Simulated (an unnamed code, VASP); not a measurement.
# TiO2 (Anatase) in two plane-wave programs, part 2 of 2

Wanted: the spread between two codes on one cell, functional and k mesh. Of the first pair: The structure shown is the end of the unnamed-code relaxation below.

VASP 6.6.1 and the unnamed code.

So far. Step 3 (VASP: single point, PBEsol, cell relaxed in part, pair …): The run ends at a pressure of 5.82 GPa, with forces up to 0.0073 eV/Å.

### 5. The unnamed code: relaxation, PBEsol

Level of this step: the unnamed code beside VASP: Kohn-Sham DFT, plane waves, PBEsol (unnamed code).

The two programs are compared at the cell with which this relaxation starts, whose forces are those of its first step. The cell compared in this pair holds 66.26 Å³, against 67.14 Å³ for the pair before.

The structure compared here is the start of the unnamed-code relaxation; VASP solves that cell, so the two are compared at the walk's first step.

Input file input.yaml:

```yaml
crystal:
  lattice:
    - [-1.847162587, 1.847162587, 4.8547986028]
    - [1.847162587, -1.847162587, 4.8547986028]
    - [1.847162587, 1.847162587, -4.8547986028]
  atoms:
    - { symbol: O, position: [0.2054095324, 0.2054095324, 0.0] }
    - { symbol: O, position: [0.9554095324, 0.4554095324, 0.5] }
    - { symbol: O, position: [0.5445904676, 0.0445904676, 0.5] }
    - { symbol: O, position: [0.7945904676, 0.7945904676, 0.0] }
    - { symbol: Ti, position: [0.0, 0.0, 0.0] }
    - { symbol: Ti, position: [0.75, 0.25, 0.5] }
  conventional_axes: [[0, 1, 1], [1, 0, 1], [1, 1, 0]]
kpoints:
  mp_grid: { grid: [12, 12, 12] }
hamiltonian:
  xc: pbesol
  pseudopotentials: { kind: paw, paw: { folder: soft_1 }, xc_functional: pbe }
scf:
  occupations: { method: fixed }
output:
  forces: true
  stress: true
  eigenvalues: true
relax:
  adjacent_minimum: "off"
  f_tol: 0.001
  max_steps: 60
  cell: { stress_tol: 0.01, fix: [a, b, gamma] }
```

On the command line:

```sh
$ dft run input.yaml --threads 4 --pin off --max-ram 16384MiB --backend cpu --events-out ev --progress --plain --runs-dir out
```

Numbers of over 12 decimals in the logs are rounded to 6 here.

The program printed:

```text
[...]
Crystal: 6 atoms, lattice volume = 66.258 Å³
Basis set: ecut = 420 eV, 1293 PW (Γ), FFT grids on a1+a3, a2+a3, a3, exchange–correlation on 50×50×80 points (8 copies of the dense FFT grid, shifted against one another)
Bands: 30, of which v1, the nominal top of the filled ones, is band 24 counted from 1 (23 counted from 0)
Symmetry: 16 space group operations
[...]
cell:  # Å, volume = 67.3728 Å³
    - [-1.847162587, 1.847162587, 4.936447]
    - [1.847162587, -1.847162587, 4.936447]
    - [1.847162587, 1.847162587, -4.936447]
  atoms:
    - { symbol: O, position: [0.203305, 0.203305, 0] }
    - { symbol: O, position: [0.953305, 0.453305, 0.500000] }
    - { symbol: O, position: [0.546695, 0.046695, 0.5] }
    - { symbol: O, position: [0.796695, 0.796695, 0] }
    - { symbol: Ti, position: [0, 0, 0] }
    - { symbol: Ti, position: [0.750000, 0.250000, 0.500000] }
[key lines of the parts left out:]
SCF converged after 6 iterations
Free energy (F): -7199.705975 eV
Fermi energy:    7.250805 eV
P = ⅓ Tr σ = 3.6033 GPa (36.033 kbar)
```

Run time: 38 s. Hardware: 4 threads of Arm Neoverse V1, shared host; peak memory 0.56 GiB.

### 6. VASP: single point, PBEsol, start cell, pair 2

The same cell, functional and mesh now go to VASP, with its own data sets.

Input file INCAR:

```
SYSTEM = TiO2
PREC = Accurate
ENCUT = 520
EDIFF = 1E-06
NELM = 120
ISMEAR = 0
SIGMA = 0.01
LREAL = .FALSE.
ALGO = Normal
GGA = PS
NBANDS = 30
LASPH = .TRUE.
LORBIT = 11
LWAVE = .FALSE.
LCHARG = .FALSE.
ISIF = 2
GGA_COMPAT = .FALSE.
EFERMI = MIDGAP
KPAR = 2
```

Input file POSCAR:

```
TiO2
1.0
   -1.8471630000      1.8471630000      4.8547990000
    1.8471630000     -1.8471630000      4.8547990000
    1.8471630000      1.8471630000     -4.8547990000
O Ti
4 2
Direct
    0.2054095339      0.2054095339      0.0000000000
    0.9554094825      0.4554094825      0.5000000000
    0.5445904146      0.0445904146      0.5000000000
    0.7945903631      0.7945903631      0.0000000000
    0.0000000000      0.0000000000      0.0000000000
    0.7499999485      0.2499999485      0.5000000000
```

Input file KPOINTS:

```
Automatic mesh
0
Gamma
12 12 12
0 0 0
```

Potentials, in the order of the species: O and Ti_sv (PBE family, release 64).

On the command line:

```sh
$ mpirun -np 2 vasp_std
```

The program printed:

```text
[banner, memory and clock lines left out]
running    2 mpi-ranks, on    1 nodes
[...]
[... a notice as in an earlier step ...]

 LDA part: xc-table for (Slater+PW92), standard interpolation
 POSCAR, INCAR and KPOINTS ok, starting setup
[...]
entering main loop
       N       E                     dE             d eps       ncg     rms          rms(c)
DAV:   1     0.674463070609E+03    0.67446E+03   -0.24668E+04  9780   0.187E+03
DAV:   2     0.382497695015E+02   -0.63621E+03   -0.60448E+03 10730   0.551E+02
DAV:   3    -0.671421147930E+02   -0.10539E+03   -0.10346E+03 14452   0.206E+02
DAV:   4    -0.720201295300E+02   -0.48780E+01   -0.48721E+01 14002   0.445E+01
[...]
DAV:  14    -0.561481937869E+02    0.46858E-05   -0.94134E-05 13640   0.932E-02    0.126E-02
DAV:  15    -0.561481945780E+02   -0.79112E-06   -0.13807E-05 13262   0.352E-02    0.699E-03
DAV:  16    -0.561481945230E+02    0.54973E-07   -0.68133E-07  5622   0.841E-03
   1 F= -.56148195E+02 E0= -.56148195E+02  d E =0.000000E+00
```

Hardware: 2 MPI ranks of Intel Xeon Platinum 8581C at 2.10GHz (Emerald Rapids), shared host.

Parts of OUTCAR (step 6):

```text
  Total        3.8142719      3.8142719      1.5554426      0.0000000      0.0000000      0.0000000
  in kB       92.2317710     92.2317710     37.6116940      0.0000000      0.0000000      0.0000000
  external PRESSURE =      74.0250787 kB  Pullay stress =       0.0000000 kB

 POSITION                                       TOTAL-FORCE (eV/Angst)
 -----------------------------------------------------------------------------------
      0.00000      0.00000      1.99444         0.000000     -0.000000     -0.023358
      0.00000      1.84716      4.42184        -0.000000      0.000000     -0.023358
      0.00000      1.84716      0.43296        -0.000000      0.000000      0.023358
      0.00000      0.00000      7.71515         0.000000     -0.000000      0.023358
      0.00000      0.00000      0.00000         0.000000      0.000000     -0.000000
     -0.00000      1.84716      2.42740         0.000000      0.000000     -0.000000
 -----------------------------------------------------------------------------------
    total drift:                                0.000000      0.000000      0.003184

  FREE ENERGIE OF THE ION-ELECTRON SYSTEM (eV)
  ---------------------------------------------------
  free  energy   TOTEN  =       -56.1481945230 eV

  energy  without entropy=      -56.1481945230  energy(sigma->0) =      -56.14819452

[... 1 part as in an earlier step ...]

[... 2 further parts left out ...]
[key lines of the parts left out:]
E-fermi :   4.6632
```

The run ends at a pressure of 7.40 GPa, with forces up to 0.023 eV/Å.

### 7. Comparison

What differs besides the data sets and the points named for the pairs above, as far as they apply: the cutoff is 420 eV in the unnamed code and 520 eV in VASP. Total energies have different zeros and are not compared.

The largest component of a force difference here is 15 meV/Å.

### 8. The unnamed code: relaxation, PBEsol

This run makes the geometry at which the two programs are then compared. The cell compared in this pair holds 67.37 Å³, against 66.26 Å³ for the pair before.

The structure compared here is the end of the unnamed-code relaxation.

This is the run of step 5 again, met here at its other cell.

### 9. VASP: single point, PBEsol, cell relaxed in part, pair 3

The same cell, functional and mesh now go to VASP, with its own data sets.

Changes to INCAR since step 6:

```diff
@@ -2,3 +2,3 @@
 PREC = Accurate
-ENCUT = 520
+ENCUT = 600
 EDIFF = 1E-06
```

Input file POSCAR:

```
TiO2
1.0
   -1.8471625870      1.8471625870      4.9364468734
    1.8471625870     -1.8471625870      4.9364468734
    1.8471625870      1.8471625870     -4.9364468734
O Ti
4 2
Direct
    0.2033053250      0.2033053250      0.0000000000
    0.9533053250      0.4533053250      0.5000000000
    0.5466946750      0.0466946750      0.5000000000
    0.7966946750      0.7966946750      0.0000000000
    0.0000000000      0.0000000000      0.0000000000
    0.7500000000      0.2500000000      0.5000000000
```

KPOINTS is that of step 6.

On the command line:

```sh
$ mpirun -np 2 vasp_std
```

The program printed:

```text
[... set-up lines as in an earlier step ...]
 entering main loop
       N       E                     dE             d eps       ncg     rms          rms(c)
DAV:   1     0.716428996817E+03    0.71643E+03   -0.26786E+04  9780   0.206E+03
DAV:   2     0.510648636908E+02   -0.66536E+03   -0.63317E+03 10474   0.581E+02
DAV:   3    -0.667156270560E+02   -0.11778E+03   -0.11500E+03 14430   0.216E+02
DAV:   4    -0.721932380387E+02   -0.54776E+01   -0.54700E+01 14216   0.481E+01
[...]
DAV:  14    -0.561743453374E+02    0.67505E-05   -0.96696E-05 13684   0.951E-02    0.121E-02
DAV:  15    -0.561743465618E+02   -0.12244E-05   -0.13238E-05 13632   0.322E-02    0.678E-03
DAV:  16    -0.561743465182E+02    0.43548E-07   -0.71142E-07  5892   0.895E-03
   1 F= -.56174347E+02 E0= -.56174347E+02  d E =0.000000E+00
```

OUTCAR, selected parts (step 9):

```text
  Total        2.4717057      2.4717057      0.1976871      0.0000000      0.0000000      0.0000000
  in kB       58.7790602     58.7790602      4.7011521      0.0000000      0.0000000      0.0000000
  external PRESSURE =      40.7530908 kB  Pullay stress =       0.0000000 kB

 POSITION                                       TOTAL-FORCE (eV/Angst)
 -----------------------------------------------------------------------------------
      0.00000      0.00000      2.00721        -0.000000      0.000000      0.011917
      0.00000      1.84716      4.47544         0.000000     -0.000000      0.011917
      0.00000      1.84716      0.46101         0.000000     -0.000000     -0.011917
      0.00000      0.00000      7.86568        -0.000000      0.000000     -0.011917
      0.00000      0.00000      0.00000        -0.000000     -0.000000      0.000000
     -0.00000      1.84716      2.46822        -0.000000     -0.000000      0.000000
 -----------------------------------------------------------------------------------
    total drift:                                0.000000     -0.000000     -0.000000

  FREE ENERGIE OF THE ION-ELECTRON SYSTEM (eV)
  ---------------------------------------------------
  free  energy   TOTEN  =       -56.1743465182 eV

  energy  without entropy=      -56.1743465182  energy(sigma->0) =      -56.17434652

[... 1 part as in an earlier step ...]

[... 2 further parts left out ...]
[key lines of the parts left out:]
E-fermi :   4.5058
```

The run ends at a pressure of 4.08 GPa, with forces up to 0.012 eV/Å.

### 10. Comparison

Compared:

| quantity | unnamed code | VASP | difference |
| --- | --- | --- | --- |
| pressure (GPa) | 3.60 | 4.08 | -0.47 |
| gap on the k mesh (eV) | 2.340 | 2.314 | +0.026 |

The largest component of a force difference here is 12 meV/Å. A gap on the mesh is an upper bound, since the band edges may lie between its points.

### 11. Outcome

| Property | Result |
| --- | --- |
| difference in gap on the k mesh (single point, PBEsol, cell relaxed in part, pair 1) | 0.026 eV |
| r.m.s. force difference (single point, PBEsol, start cell, pair 2) | 7.1 meV/Å |
| difference in gap on the k mesh (single point, PBEsol, cell relaxed in part, pair 3) | 0.026 eV |

What this shows: The r.m.s. force difference is 7.1 meV/Å (single point, PBEsol, start cell, pair 2), within the 12 meV/Å picked in this series as the mark of a large difference. Such differences can come from data sets, numerical settings and the points named under the comparisons, not from the functional's error against experiment.

[Lines on the potential files, build, host, timing and source positions are cut from VASP's logs without a mark.]

[Logs are printed without paths, hosts, clocks, repeated set-up lines and the standing remarks that a program may print on its own settings, such as how far it seeks lower states.]

[Hosts, paths, dates, database ids (printed as entryN), source tags and the programs' standing remarks are cut or masked in the printed files.]

[VASP runs that did not converge can be left out without a line of their own.]
